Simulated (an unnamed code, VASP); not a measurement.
# ScF3 in two plane-wave programs

One calculation is typed for both programs; each brings its own data sets and cutoff. How far apart do they land? The cell is taken from a series of VASP runs on this material, whose earlier steps may have relaxed, scaled or displaced it; both programs get it as it stands.

Calculated with the unnamed code; plane waves, with VASP 6.6.1 beside it; relaxation of cell and atoms at LDA and relaxation of cell and atoms at PBE with D3(BJ).

**1. Set-up**

It takes space group Pm-3m (No. 221, cubic). The conventional cell has a = 3.983 Å, b = 3.983 Å, c = 3.983 Å, α = 90.00°, β = 90.00°, γ = 90.00°. Nearest to Sc lie 6 F at 1.99 Å. F has 2 Sc at 1.99 Å nearest. Farther neighbours and most contacts between anions are not listed.

As a file:

```
Sc F
1.0
     3.98282    0.00000    0.00000
     0.00000    3.98282    0.00000
     0.00000    0.00000    3.98282
Sc F
1 3
Cartesian
  0.0000 0.0000 0.0000
  0.0000 0.0000 1.9914
  0.0000 1.9914 0.0000
  1.9914 0.0000 0.0000
```

**2. VASP: relaxation of cell and atoms, LDA**

The relaxed volume is the usual yardstick between codes: its relative difference is about their pressure difference at one cell divided by the bulk modulus.

Lines of VASP's logs that name or quote its potential files are left out.

INCAR

```
SYSTEM = ScF3
PREC = Accurate
ENCUT = 520
EDIFF = 1E-06
NELM = 100
ISMEAR = 0
SIGMA = 0.03
LREAL = .FALSE.
ALGO = Normal
GGA = CA
NBANDS = 22
LORBIT = 11
LWAVE = .FALSE.
LCHARG = .FALSE.
KPAR = 4
IBRION = 2
NSW = 50
ISIF = 3
EDIFFG = -0.004
```

POSCAR

```
ScF3
1.0
    3.9828243408      0.0000000000      0.0000000000
    0.0000000000      3.9828243408      0.0000000000
    0.0000000000      0.0000000000      3.9828243408
Sc F
1 3
Direct
    0.0000000000      0.0000000000      0.0000000000
    0.0000000000      0.0000000000      0.5000000000
    0.0000000000      0.5000000000      0.0000000000
    0.5000000000      0.0000000000      0.0000000000
```

KPOINTS

```
Automatic mesh
0
Gamma
6 6 6
0 0 0
```

Potentials, in the order of the species: Sc_sv and F (LDA family, release 64).

Command:

```console
$ mpirun -np 4 vasp_std
```

Numbers of over 12 decimals in the logs are rounded to 6 here.

The log of the run:

```text
[banner, memory and clock lines left out]
running    4 mpi-ranks, on    1 nodes
 distrk:  each k-point on    1 cores,    4 groups
 distr:  one band on    1 cores,    1 groups

 POSCAR found type information on POSCAR ScF
 POSCAR found :  2 types and       4 ions
 LDA part: xc-table for (Slater(with rela. corr.)+CA(PZ))
 , standard interpolation
 POSCAR, INCAR and KPOINTS ok, starting setup
 FFT: planning ... GRIDC
 FFT: planning ... GRID_SOFT
 FFT: planning ... GRID
 WAVECAR not read
 entering main loop
       N       E                     dE             d eps       ncg     rms          rms(c)
DAV:   1     0.437449324576E+03    0.43745E+03   -0.15651E+04   880   0.153E+03
DAV:   2     0.120038414393E+02   -0.42545E+03   -0.40906E+03  1164   0.476E+02
DAV:   3    -0.325392717070E+02   -0.44543E+02   -0.43770E+02  1270   0.174E+02
DAV:   4    -0.339668584636E+02   -0.14276E+01   -0.14261E+01  1200   0.281E+01
DAV:   5    -0.339895898803E+02   -0.22731E-01   -0.22730E-01  1150   0.356E+00    0.169E+01
DAV:   6    -0.297005324267E+02    0.42891E+01   -0.14943E+01  1418   0.523E+01    0.765E+00
DAV:   7    -0.296503249128E+02    0.50208E-01   -0.11914E+00  1214   0.783E+00    0.449E+00
DAV:   8    -0.296022489845E+02    0.48076E-01   -0.38159E-01  1350   0.607E+00    0.109E+00
DAV:   9    -0.295891322584E+02    0.13117E-01   -0.32075E-02  1162   0.143E+00    0.402E-01
DAV:  10    -0.295877723303E+02    0.13599E-02   -0.64396E-03  1156   0.103E+00    0.181E-01
DAV:  11    -0.295875067311E+02    0.26560E-03   -0.52681E-03  1310   0.812E-01    0.980E-02
DAV:  12    -0.295874144101E+02    0.92321E-04   -0.90916E-04  1246   0.475E-01    0.360E-02
DAV:  13    -0.295873990361E+02    0.15374E-04   -0.37303E-05  1260   0.927E-02    0.193E-02
DAV:  14    -0.295873927100E+02    0.63261E-05   -0.40086E-05  1318   0.769E-02    0.437E-03
DAV:  15    -0.295873924840E+02    0.22599E-06   -0.94603E-07   646   0.162E-02
   1 F= -.29587392E+02 E0= -.29587392E+02  d E =-.295874E+02
 curvature:   0.00 expect dE= 0.000E+00 dE for cont linesearch  0.000E+00
 trial: gam= 0.00000 g(F)=  0.000E+00 g(S)=  0.351E-04 ort = 0.000E+00 (trialstep = 0.100E+01)
 search vector abs. value=  0.351E-04
 bond charge predicted
       N       E                     dE             d eps       ncg     rms          rms(c)
DAV:   1    -0.295877705594E+02   -0.37785E-03   -0.90925E-03  1068   0.990E-01    0.171E-01
DAV:   2    -0.295874272646E+02    0.34329E-03   -0.14625E-03  1044   0.291E-01    0.480E-02
DAV:   3    -0.295873929252E+02    0.34339E-04   -0.61782E-05  1162   0.157E-01    0.172E-02
DAV:   4    -0.295873873857E+02    0.55395E-05   -0.11933E-05  1206   0.469E-02    0.717E-03
DAV:   5    -0.295873870173E+02    0.36837E-06   -0.15731E-06   688   0.121E-02
   2 F= -.29587387E+02 E0= -.29587387E+02  d E =0.546665E-05
 trial-energy change:    0.000005  1 .order   -0.000000   -0.000035    0.000034
 step:   0.3853(harm=  0.5063)  dis= 0.00000  next Energy=   -29.587399 (dE=-0.643E-05)
 bond charge predicted
       N       E                     dE             d eps       ncg     rms          rms(c)
DAV:   1    -0.295875431833E+02   -0.15580E-03   -0.34829E-03  1068   0.616E-01    0.106E-01
DAV:   2    -0.295874122695E+02    0.13091E-03   -0.55971E-04  1050   0.183E-01    0.301E-02
DAV:   3    -0.295873991063E+02    0.13163E-04   -0.23937E-05  1154   0.975E-02    0.107E-02
DAV:   4    -0.295873969429E+02    0.21634E-05   -0.40801E-06   910   0.292E-02    0.495E-03
DAV:   5    -0.295873968980E+02    0.44945E-07   -0.19521E-06   552   0.126E-02
   3 F= -.29587397E+02 E0= -.29587397E+02  d E =-.441398E-05
 curvature:  -0.24 expect dE=-0.542E-06 dE for cont linesearch -0.542E-06
 trial: gam=-0.18979 g(F)=  0.200E-67 g(S)=  0.228E-05 ort = 0.894E-05 (trialstep = 0.877E+00)
 search vector abs. value=  0.148E-06
 reached required accuracy - stopping structural energy minimisation
```

OUTCAR, selected parts (step 2):

```text
ion  position               nearest neighbor table
   1  0.000  0.000  0.000-   2 1.99   3 1.99   4 1.99   2 1.99   3 1.99   4 1.99
   2  0.000  0.000  0.500-   1 1.99   1 1.99
   3  0.000  0.500  0.000-   1 1.99   1 1.99
   4  0.500  0.000  0.000-   1 1.99   1 1.99

  LATTYP: Found a simple cubic cell.
 ALAT       =     3.9828243408

 Subroutine GETGRP returns: Found 48 space group operations
 (whereof 48 operations were pure point group operations)

The static configuration has the point symmetry O_h .

 Found     20 irreducible k-points:

   k-points           NKPTS =     20   k-points in BZ     NKDIM =     20   number of bands    NBANDS=     22

   dimension x,y,z NGX =    30 NGY =   30 NGZ =   30
   dimension x,y,z NGXF=    60 NGYF=   60 NGZF=   60

   ENCUT  =  520.0 eV  38.22 Ry    6.18 a.u.   7.41  7.41  7.41*2*pi/ulx,y,z

   NELECT =      32.0000    total number of electrons

 k-points in reciprocal lattice and weights: Automatic mesh
   0.00000000  0.00000000  0.00000000       0.005
   0.16666667  0.00000000  0.00000000       0.028
   0.33333333  0.00000000  0.00000000       0.028
   0.50000000  0.00000000  0.00000000       0.014
   0.16666667  0.16666667  0.00000000       0.056
   0.33333333  0.16666667  0.00000000       0.111
   0.50000000  0.16666667  0.00000000       0.056
   0.33333333  0.33333333  0.00000000       0.056
   0.50000000  0.33333333  0.00000000       0.056
[...]
0.50000000  0.50000000  0.33333333       0.028
   0.50000000  0.50000000  0.50000000       0.005

 average (electrostatic) potential at core
       1 -50.8435       2 -79.4905       3 -79.4905       4 -79.4905

 E-fermi :  -3.5230

 k-point     1 :       0.0000    0.0000    0.0000
  band No.  band energies     occupation
    ...
     12      -4.3657      2.00000
     13      -4.3657      2.00000
     14      -4.2907      2.00000
     15      -4.2907      2.00000
     16      -4.2907      2.00000
     17       2.5407      0.00000
     18       2.5407      0.00000
     19       2.5407      0.00000
     20       3.9051      0.00000
     21       4.4074      0.00000
    ...

 k-point     2 :       0.1667    0.0000    0.0000
  band No.  band energies     occupation
    ...
     12      -4.4856      2.00000
     13      -4.4856      2.00000
     14      -4.3995      2.00000
     15      -4.3105      2.00000
     16      -4.3105      2.00000
     17       2.5516      0.00000
     18       2.7836      0.00000
     19       2.7836      0.00000
     20       4.2598      0.00000
     21       4.4152      0.00000
    ...

 k-point     3 :       0.3333    0.0000    0.0000
  band No.  band energies     occupation
    ...
     12      -4.7821      2.00000
     13      -4.7821      2.00000
     14      -4.4660      2.00000
     15      -4.3106      2.00000
     16      -4.3106      2.00000
     17       2.5736      0.00000
     18       3.2659      0.00000
     19       3.2659      0.00000
     20       4.4302      0.00000
     21       5.0673      0.00000
    ...

  Total       -0.0079310     -0.0079310     -0.0079310     -0.0000000     -0.0000000     -0.0000000
  in kB       -0.2012117     -0.2012117     -0.2012117     -0.0000000     -0.0000000     -0.0000000
  external PRESSURE =      -0.2012117 kB  Pullay stress =       0.0000000 kB

  energy-cutoff  :      520.00
  volume of cell :       63.15
      direct lattice vectors                 reciprocal lattice vectors
     3.982247838  0.000000000  0.000000000     0.251114456  0.000000000  0.000000000
    -0.000000000  3.982247838  0.000000000    -0.000000000  0.251114456  0.000000000
    -0.000000000 -0.000000000  3.982247838    -0.000000000 -0.000000000  0.251114456

 POSITION                                       TOTAL-FORCE (eV/Angst)
 -----------------------------------------------------------------------------------
      0.00000      0.00000      0.00000         0.000000      0.000000      0.000000
     -0.00000     -0.00000      1.99112        -0.000000     -0.000000      0.000000
     -0.00000      1.99112      0.00000         0.000000      0.000000      0.000000
      1.99112      0.00000      0.00000         0.000000      0.000000      0.000000
 -----------------------------------------------------------------------------------
    total drift:                                0.000000      0.000000      0.000000

  FREE ENERGIE OF THE ION-ELECTRON SYSTEM (eV)
  ---------------------------------------------------
  free  energy   TOTEN  =       -29.5873968980 eV

  energy  without entropy=      -29.5873968980  energy(sigma->0) =      -29.58739690

 reached required accuracy - stopping structural energy minimisation

 total charge
# of ion       s       p       d       tot
------------------------------------------
    1        2.209   6.290   1.021   9.520
    2        1.729   4.375   0.000   6.104
    3        1.729   4.375   0.000   6.104
    4        1.729   4.375   0.000   6.104
--------------------------------------------------
tot          7.397  19.415   1.021  27.833

[... 3 further parts left out ...]
```

CONTCAR:

```
ScF3
   1.00000000000000
     3.9822478383471993    0.0000000000000000    0.0000000000000000
    -0.0000000000000000    3.9822478383471993    0.0000000000000000
    -0.0000000000000000   -0.0000000000000000    3.9822478383471993
  Sc              F
     1     3
Direct
     0.0000000000000000    0.0000000000000000    0.0000000000000000
     0.0000000000000000    0.0000000000000000    0.5000000000000000
     0.0000000000000000    0.5000000000000000    0.0000000000000000
     0.5000000000000000    0.0000000000000000    0.0000000000000000
```

**3. The unnamed code: relaxation of cell and atoms, LDA**

The unnamed code runs on its default PAW (the set named soft_2) files.

The same cell, functional (in two slightly different forms), mesh and smearing now go to the unnamed code, which takes its cutoff from its data sets.

input.yaml

```yaml
crystal:
  lattice:
    - [3.9828243408, 0.0, 0.0]
    - [0.0, 3.9828243408, 0.0]
    - [0.0, 0.0, 3.9828243408]
  atoms:
    - { symbol: Sc, position: [0.0, 0.0, 0.0] }
    - { symbol: F, position: [0.0, 0.0, 0.5] }
    - { symbol: F, position: [0.0, 0.5, 0.0] }
    - { symbol: F, position: [0.5, 0.0, 0.0] }
hamiltonian:
  xc: lda
  pseudopotentials: { kind: paw }
kpoints:
  mp_grid: { grid: [6, 6, 6] }
scf:
  occupations: { method: gaussian, width: 0.03 }
relax:
  f_tol: 0.01
  max_steps: 60
  cell: { stress_tol: 0.05 }
output:
  forces: true
  stress: true
```

Command:

```console
$ dft run input.yaml --threads 4 --pin off --max-ram 9216MiB --backend cpu --events-out ev --progress --plain --runs-dir out
```

The log of the run:

```text
Engine: dft, x86_64-unknown-linux-gnu
Pseudopotentials: kind: paw
Pseudopotential: Sc, paw, valence charge 11, recommended cutoff 420 eV (normal), Sc.paw
Pseudopotential: F, paw, valence charge 7, recommended cutoff 420 eV (normal), F.paw
Functional definition: SPW92
  exchange = slater_x
  correlation = pw_c
Crystal: 4 atoms, lattice volume = 63.179 Å³
Basis set: ecut = 420 eV, 1237 PW (Γ)
Bands: 20, of which v1, the nominal top of the filled ones, is band 16 counted from 1 (15 counted from 0)
Symmetry: 48 space group operations
Space group: Pm-3m (ITA 221), of the structure as read, at distance tolerance 4.0e-5 Å
k-points: 20 of 216
Non-local potential: Sc, projectors of the file, l = 0: 3, l = 1: 2, l = 2: 3, l = 3: 1
Non-local potential: F, projectors of the file, l = 0: 2, l = 1: 2, l = 2: 1
PAW form: soft (Blöchl's): semilocal exchange-correlation on the pseudo side does not see the compensation charge
PAW frozen core: Sc, regenerated for the run's functional, and the local potential with it (the file was generated under x = pbe(κ = 0.804, μ = 0.219515), c = pbe(β = 0.066725))
PAW frozen core: F, regenerated for the run's functional, and the local potential with it (the file was generated under x = pbe(κ = 0.804, μ = 0.219515), c = pbe(β = 0.066725))
PAW one-centre angular grid: Sc, 590 points (default); XC on 64 Gauss nodes
PAW one-centre angular grid: F, 110 points (default); XC on 64 Gauss nodes
Initial density: superposition of atomic densities (neutral atoms: chi_scale 0, normalization atom), corrected by the library's trained network
Initial wavefunctions: pseudopotential atomic-orbital guess
Functional: x = slater, c = lda
SCF iter   1: F=—  HF=-4477.844838 eV  |F-HF|=—  |Δ(HF+E_count)|=         —  Δρ=1.83e-2  dr2=1.52e-1  ethr=1.77e-3  ⟨swp⟩=5.8  Hψ=1790  notcnv=0
preconditioner: auto → Resta (q_TF=auto, 2.436 Å⁻¹)  ε∞=3.2  [insulator: Δε(μ)=6.017 eV  Ē_g=17.065 eV  σ=0.030 eV  W_gap=1.00  n_scr=18 (ndim 8)  ℏωp=25.6 eV  f_vac=0.286  D(μ)=0.00/eV (n_scr^D=0)  ε∞_Penn≈3.2]
SCF iter   2: F=—  HF=-4477.805660 eV  |F-HF|=—  |Δ(HF+E_count)|=   3.92e-2  Δρ=5.87e-3  dr2=8.49e-3  ethr=4.76e-4  ⟨swp⟩=2.0  Hψ=821  notcnv=0
SCF iter   3: F=—  HF=-4477.803147 eV  |F-HF|=—  |Δ(HF+E_count)|=   2.51e-3  Δρ=1.93e-3  dr2=1.30e-3  ethr=2.65e-5  ⟨swp⟩=2.0  Hψ=660  notcnv=0
SCF iter   4: F=—  HF=-4477.802755 eV  |F-HF|=—  |Δ(HF+E_count)|=   3.92e-4  Δρ=3.15e-4  dr2=4.75e-5  ethr=4.07e-6  ⟨swp⟩=2.3  Hψ=768  notcnv=0
SCF iter   5: F=—  HF=-4477.802753 eV  |F-HF|=—  |Δ(HF+E_count)|=   2.58e-6  Δρ=3.76e-5  dr2=1.25e-6  ethr=1.48e-7  ⟨swp⟩=2.0  Hψ=592  notcnv=0
SCF iter   6: F=—  HF=-4477.802754 eV  |F-HF|=—  |Δ(HF+E_count)|=   1.56e-6  Δρ=1.30e-5  dr2=1.28e-7  ethr=3.13e-10  ⟨swp⟩=4.2  Hψ=1395  notcnv=0
SCF iter   7: F=-4477.802755 eV  HF=-4477.802754 eV  |F-HF|=1.92e-8  |Δ(HF+E_count)|=   1.25e-7  Δρ=2.91e-6  dr2=6.66e-9  ethr=3.13e-10  ⟨swp⟩=3.9  Hψ=1203  notcnv=0
SCF 1 converged in 7 iterations: F = -4477.802755 eV  dr2 = 6.66e-9
  greatest PAW one-centre occupation: 0.998 electrons in one spin orbital (limit 2), on the Sc atom at site 0 (counted from 0), in its partial waves of l = 0
relax step   1: F+E_penalty+E_count = -4477.80275451 eV  Δ(F+E_penalty+E_count) = +0.000e0 eV  max|allowed force component| = 9.766e-30 eV/Å  Δτ_max = 0.0000 Å  P = -0.788 GPa  Ω = 63.179 Å³  (7 SCF iters, dr2 threshold 1.00e-7 eV, accepted)
[...]
relax step   2: F+E_penalty+E_count = -4477.80524706 eV  Δ(F+E_penalty+E_count) = -2.493e-3 eV  max|allowed force component| = 4.462e-30 eV/Å  Δτ_max = 0.0000 Å  P = -0.224 GPa  Ω = 62.866 Å³  energy of the carried Pulay correction = +1.502e-3 eV  (5 SCF iters, dr2 threshold 4.00e-7 eV, accepted)
[...]
relax step   3: F+E_penalty+E_count = -4477.80592899 eV  Δ(F+E_penalty+E_count) = -6.819e-4 eV  max|allowed force component| = 5.487e-30 eV/Å  Δτ_max = 0.0000 Å  P = +0.001 GPa  Ω = 62.743 Å³  energy of the carried Pulay correction = +2.097e-3 eV  (5 SCF iters, dr2 threshold 1.26e-7 eV, accepted)
[...]
relax step   4: F+E_penalty+E_count = -4477.80379299 eV  Δ(F+E_penalty+E_count) = +2.136e-3 eV  max|allowed force component| = 7.710e-30 eV/Å  Δτ_max = 0.0000 Å  P = -0.062 GPa  Ω = 62.743 Å³  stress off target by 6.24e-2 GPa  SCF on the basis re-selected at this cell (its energy is not comparable with the rows above)  (6 SCF iters)
[...]
relax step   5: F+E_penalty+E_count = -4477.80396461 eV  Δ(F+E_penalty+E_count) = -1.716e-4 eV  max|allowed force component| = 5.485e-30 eV/Å  Δτ_max = 0.0000 Å  P = -0.002 GPa  Ω = 62.709 Å³  energy of the carried Pulay correction = +1.648e-4 eV  (5 SCF iters, dr2 threshold 9.74e-9 eV, accepted)
[...]
relax step   6: F+E_penalty+E_count = -4477.80373442 eV  Δ(F+E_penalty+E_count) = +2.302e-4 eV  max|allowed force component| = 2.293e-30 eV/Å  Δτ_max = 0.0000 Å  P = -0.005 GPa  Ω = 62.709 Å³  stress off target by 4.88e-3 GPa  SCF on the basis re-selected at this cell (its energy is not comparable with the rows above)  (5 SCF iters)
basis re-selected at this cell: Δ(F+E_penalty+E_count) = +2.302e-4 eV, ΔP = -0.003 GPa vs the last step (what re-selecting the basis moved, of the pressure what is left beyond the Pulay correction that the steps carried, after the strain that the cell walked since its last selection, with what the two solves' SCF thresholds leave and, on support functions, any second-order correction that the steps lacked; it is no m [...]
SCF converged after 5 iterations
Free energy (F): -4477.803734 eV
Harris-Foulkes:  -4477.803734 eV  (|F-HF|=1.82e-11)
Internal energy: -4477.803734 eV  (E = F + TS)
E sigma→0 (E₀):  -4477.803734 eV
Fermi energy:    2.803081 eV
--- Per-component energies (eV) ---
  E_band       = -389.216140
  E_kinetic    = 878.505625
  E_local      = -3346.660580  (includes V_loc(G=0)·N_el)
  E_nonlocal   = 307.735487
  E_hartree    = 1259.612183
  E_xc         = -338.015612
  E_vxc        = -432.648626  (∫ρ·V_xc dr)
  E_paw        = -1470.937179  (= ΣΔE_a)
  E_vpaw       = -315.378365  (= ΣTr[D̂ρ^β])
  E_aug_tail   = 0.006079  (compensation charges beyond the density's cutoff)
  E_ewald      = -1768.694414
  E_core_change = 0.644678  (= ΣΔE_core)
  E_smearing   = -0.000000  (= −TS)
  E_closure    = -0.000000  (closes the sum)
  Σ components = -4477.803734   (vs F -4477.803734, Δ=0.00e0)
--- Forces (eV/Å), atoms counted from 1 ---
  atom   1  Sc    -0.00000000     0.00000000     0.00000000
  atom   2  F      0.00000000    -0.00000000    -0.00000000
  atom   3  F     -0.00000000    -0.00000000    -0.00000000
  atom   4  F     -0.00000000    -0.00000000    -0.00000000
  max |Σ_I F_I| component: 3.81e-30 eV/Å
--- Stress (GPa, compression-positive) ---
       -0.004882       0.000000       0.000000
        0.000000      -0.004882      -0.000000
        0.000000      -0.000000      -0.004882
  P = ⅓ Tr σ = -0.0049 GPa (-0.049 kbar)
--- Relaxed structure (4 steps of the walk, 4 accepted, 2 SCFs on fresh bases) ---
  F+E_penalty+E_count = -4477.80373442 eV   max|allowed force component| = 2.293e-30 eV/Å   (the final SCF, on the basis selected at the relaxed cell)
  cell:  # Å, volume = 62.7086 Å³
    - [3.972912, 0, 0]
    - [0, 3.972912, 0]
    - [0, 0, 3.972912]
  atoms:
    - { symbol: Sc, position: [0, 0, 0] }
    - { symbol: F, position: [0, 0, 0.5] }
    - { symbol: F, position: [0, 0.5, 0] }
    - { symbol: F, position: [0.5, 0, 0] }
```

Elapsed: 13 s, on 4 threads of AMD EPYC 9R45 (Zen 5), shared host; peak memory 0.46 GiB; 3.6 s of CPU time.

**4. Comparison**

Known differences besides the potentials themselves: the two LDA forms differ slightly; both relaxations stop at a tolerance, which leaves soft axes loose, and VASP keeps its plane-wave basis; the cutoff is 420 eV in the unnamed code and 520 eV in VASP; VASP's log shows a relativistic correction to its local exchange, the unnamed code's none; the unnamed code adds a Pulay correction to the stress that steers its cell, VASP none. Total energies have different zeros and are not compared.

Compared:

```tsv
quantity	unnamed code	VASP	difference
volume (Å³)	62.71	63.15	-0.70 %
edge a after relaxation, in the typed setting (Å)	3.973	3.982	-0.23 %
```

The walks stopped with 0.00 GPa left in the unnamed code and -0.02 GPa in VASP; each walk ends within a tolerance, so the volume difference is uncertain by about these residues over the bulk modulus, most in soft cells.

(Continued in part 2 of 2.)

[Lines on the potential files, build, host, timing and source positions are cut from VASP's logs without a mark.]

[Logs are printed without paths, hosts, clocks, repeated set-up lines and the standing remarks that a program may print on its own settings, such as how far it seeks lower states.]

[Hosts, paths, dates, database ids (printed as entryN), source tags and the programs' standing remarks are cut or masked in the printed files.]
